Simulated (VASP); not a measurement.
# Ca3GeN (Cmmm) in VASP: single point with PBEsol

Aim: the single point of Ca3GeN with PBEsol.

Program: VASP 6.6.1. These are calculated values, not measurements. Logs are shortened: lines on timing, memory, paths and dates and some standing lists are left out, and cuts for length are marked.

### Step 1. The cell of the first run

The structure is orthorhombic, space group Cmmm (No. 65). Conventional cell: a = 6.665 Å, b = 6.791 Å, c = 4.757 Å, α = 90.00°, β = 90.00°, γ = 90.00°. Within 3.1 Å of Ca (site symmetry mmm) lie 2 N at 2.38 Å. Ca (site symmetry 2/m) has 2 N at 2.38 Å within 3.1 Å. Within 4.4 Å of Ge (site symmetry mmm) lie 12 Ca at 3.33 to 3.40 Å and 8 N at 4.09 to 4.15 Å. N (site symmetry mmm) has 6 Ca at 2.38 Å within 3.1 Å.

### Step 2. Single point, PBEsol (strain +0.0187 x Voigt [0, 0, 0, 1, 0, 0])

INCAR reads:

```
SYSTEM = Ca3GeN
PREC = Accurate ; ENCUT = 520
EDIFF = 1E-6 ; ISMEAR = 0
SIGMA = 0.15 ; LREAL = .False.
LASPH = .True. ; NELM = 60
ALGO = Normal ; ISIF = 2
LWAVE = .False. ; LCHARG = .False.
GGA = PS ; NBANDS = 32
```

KPOINTS reads:

```
regular mesh
0
Gamma
  10 10 10
  0 0 0
```

POSCAR reads:

```
Ca3GeN
1.0
    4.7573000000      0.0000000000      0.0000000000
    0.0000000000      4.7573000000      0.0444807550
    0.0000000000      0.0444807550      4.7573000000
Ca Ge N
3 1 1
Direct
    0.0000000000      0.5000000000      0.5000000000
    0.5000000000      0.0000000000      0.5000000000
    0.5000000000      0.5000000000      0.0000000000
    0.0000000000      0.0000000000      0.0000000000
    0.5000000000      0.5000000000      0.5000000000
```

Potentials or basis: VASP PAW PBE potentials, release 64 (Ca_sv, Ge_d, N).

Launch:

```sh
$ cat potpaw_PBE.64/Ca_sv/POTCAR potpaw_PBE.64/Ge_d/POTCAR potpaw_PBE.64/N/POTCAR > POTCAR
$ mpirun -np 1 vasp_std > vasp.out
```

OUTCAR:

```text
SYSTEM = Ca3GeN
   PREC = Accurate
   ENCUT = 520
   EDIFF = 1E-6
   ISMEAR = 0
   LREAL = .False.
   LASPH = .True.
   NELM = 60
   ISIF = 2
   GGA = PS

 ion  position               nearest neighbor table
   1  0.000  0.500  0.500-   5 2.38   5 2.38
   2  0.500  0.000  0.500-   5 2.38   5 2.38
   3  0.500  0.500  0.000-   5 2.38   5 2.38
   4  0.000  0.000  0.000-
   5  0.500  0.500  0.500-   1 2.38   1 2.38   3 2.38   3 2.38   2 2.38   2 2.38

  LATTYP: Found a base centered orthorhombic cell.
 ALAT       =     6.6649328933
 B/A-ratio  =     1.0188764952
 C/A-ratio  =     0.7137806301

  Lattice vectors:

 A1 = (   0.0000000000,  -0.0444807550,  -4.7573000000)
 A2 = (   0.0000000000,   4.7573000000,   0.0444807550)
 A3 = (   4.7573000000,   0.0000000000,   0.0000000000)

Analysis of symmetry for initial positions (statically):
=====================================================================
 Subroutine PRICEL returns:
 Original cell was already a primitive cell.

 Routine SETGRP: Setting up the symmetry group for a
 base centered orthorhombic supercell.

 Subroutine GETGRP returns: Found  8 space group operations
 (whereof  8 operations were pure point group operations)
 out of a pool of  8 trial point group operations.

The static configuration has the point symmetry D_2h.

Analysis of symmetry for dynamics (positions and initial velocities):
=====================================================================
 Subroutine PRICEL returns:
 Original cell was already a primitive cell.

 Routine SETGRP: Setting up the symmetry group for a
 base centered orthorhombic supercell.

 Subroutine GETGRP returns: Found  8 space group operations
 (whereof  8 operations were pure point group operations)
 out of a pool of  8 trial point group operations.

The dynamic configuration has the point symmetry D_2h.

 Subroutine INISYM returns: Found  8 space group operations
 (whereof  8 operations are pure point group operations),
 and found     1 'primitive' translations

----------------------------------------------------------------------------------------

                                     Primitive cell

  volume of cell :     107.6573

  direct lattice vectors                    reciprocal lattice vectors
     4.757300000  0.000000000  0.000000000     0.210203267  0.000000000  0.000000000
     0.000000000  4.757300000  0.044480755     0.000000000  0.210221645 -0.001965572
[... 80 lines left out ...]
   NGXF,Y,Z  is equivalent  to a cutoff of  25.16, 25.16, 25.16 a.u.
 SYSTEM =  Ca3GeN
   PREC   = accura    normal or accurate (medium, high low for compatibility)
   ISTART =      0    job   : 0-new  1-cont  2-samecut
   ICHARG =      2    charge: 1-file 2-atom 10-const
   ISPIN  =      1    spin polarized calculation?
   LNONCOLLINEAR =      F non collinear calculations
   LSORBIT =      F    spin-orbit coupling
   LASPH  =      T    aspherical Exc in radial PAW
   ENCUT  =  520.0 eV  38.22 Ry    6.18 a.u.   8.85  8.85  8.85*2*pi/ulx,y,z
   NELM   =     60;   NELMIN=  2; NELMDL= -5     # of ELM steps
   EDIFF  = 0.1E-05   stopping-criterion for ELM
   LREAL  =      F    real-space projection
[... 7 lines left out ...]
   TEBEG  =    0.0;   TEEND  =   0.0 temperature during run
   PSTRESS=    0.0 pullay stress
   NELECT =      49.0000    total number of electrons
   NUPDOWN=      -1.0000    fix difference up-down
   EMIN   =  10.00;   EMAX   =-10.00  energy-range for DOS
   EFERMI =   0.00;   METHOD = LEGACY
   ISMEAR =     0;   SIGMA  =   0.15  broadening in eV -4-tet -1-fermi 0-gaus
   EFERMI_NEDOS =   21; number of points for ismear=-14 and -15
   IALGO  =     38    algorithm
   IMIX   =      4    mixing-type and parameters
     AMIX     =   0.40;   BMIX     =  1.00
     AMIX_MAG =   1.60;   BMIX_MAG =  1.00
  volume/ion in A,a.u.               =      21.53       145.30
  Fermi-wavevector in a.u.,A,eV,Ry     =   1.259290  2.379712 21.576261  1.585810
  Thomas-Fermi vector in A             =   2.392857
   LORBIT       =      0    0 simple, 1 ext, 2 COOP (PROOUT), +10 PAW based schemes
   GGA     = PS    functional components
   LHFCALC =     F    Hartree Fock is set to
   AEXX    =    0.0000 exact exchange contribution
   IVDW    =     0    specifies the selected vdW correction
   LEPSILON=     F    determine dielectric tensor
   LRPA    =     F    only Hartree local field effects (RPA)
 non-spin polarized calculation
 Gauss-broadening in eV      SIGMA  =   0.15
  energy-cutoff  :      520.00
  volume of cell :      107.66
 maximum number of plane-waves:      2934
 NGX is ok and might be reduce to    36
   NGX = 17   NGY = 17   NGZ = 17

 number of electron      48.9999991 magnetization

 Free energy of the ion-electron system (eV)
  ---------------------------------------------------
  ext. energy  EPLUGINS =         0.00000000
  ---------------------------------------------------
  free energy    TOTEN  =       -23.93250144 eV

  energy without entropy =      -23.88819391  energy(sigma->0) =      -23.91034768

 E-fermi :   3.1203     XC(G=0):  -9.8099

 val. band max:        3.1195600927   @ k =   0.2000   0.2000   0.0000
 cond. band min:       3.1218079340   @ k =   0.0000  -0.4000   0.2000
 fundamental gap:      0.0022478413
 Fermi energy:         3.1203237764

 k-point     1 :       0.0000    0.0000    0.0000
  band No.  band energies     occupation
      1     -36.3812      2.00000
      2     -36.2763      2.00000
      3     -36.2748      2.00000
      4     -19.9847      2.00000
      5     -19.9846      2.00000
      6     -19.9841      2.00000
[... 829 lines left out ...]
     31       7.3420      0.00000
     32       8.2752      0.00000

 [... further k-points ...]
[... 5 lines left out ...]
  --------------------------------------------------------------------------------------
  -------------------------------------------------------------------------------------
  Total        0.0830183      0.0942535      0.0942535      0.0000000     -0.5534500      0.0000000
  in kB        1.2354937      1.4026994      1.4026994      0.0000000     -8.2365502      0.0000000
  external PRESSURE =       1.3469642 kB  Pullay stress =       0.0000000 kB

 VOLUME and BASIS-vectors are now :
 -----------------------------------------------------------------------------
  energy-cutoff  :      520.00
  volume of cell :      107.66
      direct lattice vectors                 reciprocal lattice vectors
     4.757300000  0.000000000  0.000000000     0.210203267  0.000000000  0.000000000
     0.000000000  4.757300000  0.044480755     0.000000000  0.210221645 -0.001965572
     0.000000000  0.044480755  4.757300000     0.000000000 -0.001965572  0.210221645

 POSITION                                       TOTAL-FORCE (eV/Angst)
 -----------------------------------------------------------------------------------
      0.00000      2.40089      2.40089         0.000000      0.000000      0.000000
      2.37865      0.02224      2.37865         0.000000      0.000000      0.000000
      2.37865      2.37865      0.02224         0.000000      0.000000      0.000000
      0.00000      0.00000      0.00000         0.000000     -0.000000      0.000000
      2.37865      2.40089      2.40089         0.000000     -0.000000      0.000000
 -----------------------------------------------------------------------------------
    total drift:                                0.000000      0.000000      0.000000

  FREE ENERGIE OF THE ION-ELECTRON SYSTEM (eV)
  ---------------------------------------------------
  free  energy   TOTEN  =       -23.9325014400 eV

  energy  without entropy=      -23.8881939117  energy(sigma->0) =      -23.91034768
```

stdout:

```text
POSCAR found type information on POSCAR CaGeN
 POSCAR found :  3 types and       5 ions
 scaLAPACK will be used
 -----------------------------------------------------------------------------
|                                                                             |
|                                                                             |
|     You enforced a specific xc type in the INCAR file but a different       |
|     I HOPE YOU KNOW WHAT YOU ARE DOING!                                     |
|                                                                             |
 -----------------------------------------------------------------------------

 LDA part: xc-table for (Slater+PW92), standard interpolation
 POSCAR, INCAR and KPOINTS ok, starting setup
 FFT: planning ... GRIDC
 FFT: planning ... GRID_SOFT
 FFT: planning ... GRID
 WAVECAR not read
 entering main loop
```

Wall time 3.9 min (1 thread of Intel Xeon 6975P-C (Granite Rapids), shared host); peak memory 0.65 GiB.

What came out:

| Quantity | Value |
| --- | --- |
| Free energy | -23.9325 eV |
| Pressure | 0.1 GPa |
| Band gap on the k mesh | zero (an odd number of electrons rules out a gap without spin polarisation) |

Levels at points of the mesh, in eV from the Fermi level:
```
           k point  band 21  band 22  band 23  band 24  band 25  band 26  band 27  band 28  band 29  band 30
(0.00, 0.00, 0.00)    -0.67    -0.65     1.10     1.12     1.15     1.15     1.15     2.12     2.13     2.18
(0.50, 0.00, 0.00)    -1.75    -0.74    -0.73     0.01     0.03     2.27     2.71     3.24     3.81     4.10
(0.00, 0.50, 0.00)    -1.75    -0.73    -0.73     0.02     0.02     2.27     2.71     3.25     3.81     4.09
(0.50, 0.50, 0.00)    -2.57    -1.00    -0.76    -0.75    -0.13     3.12     3.48     3.50     3.83     3.83
(0.00, 0.50, 0.50)    -2.55    -1.00    -0.81    -0.71    -0.13     3.13     3.48     3.51     3.73     3.92
(0.50, 0.50, 0.50)    -2.41    -2.39    -0.71    -0.67    -0.64     2.74     2.82     2.90     4.09     4.15
```

Caveat: the cell differs from its parent crystal (strain +0.0187 x Voigt [0, 0, 0, 1, 0, 0]); the PAW data sets were made with another functional, which shifts forces and pressure a little.
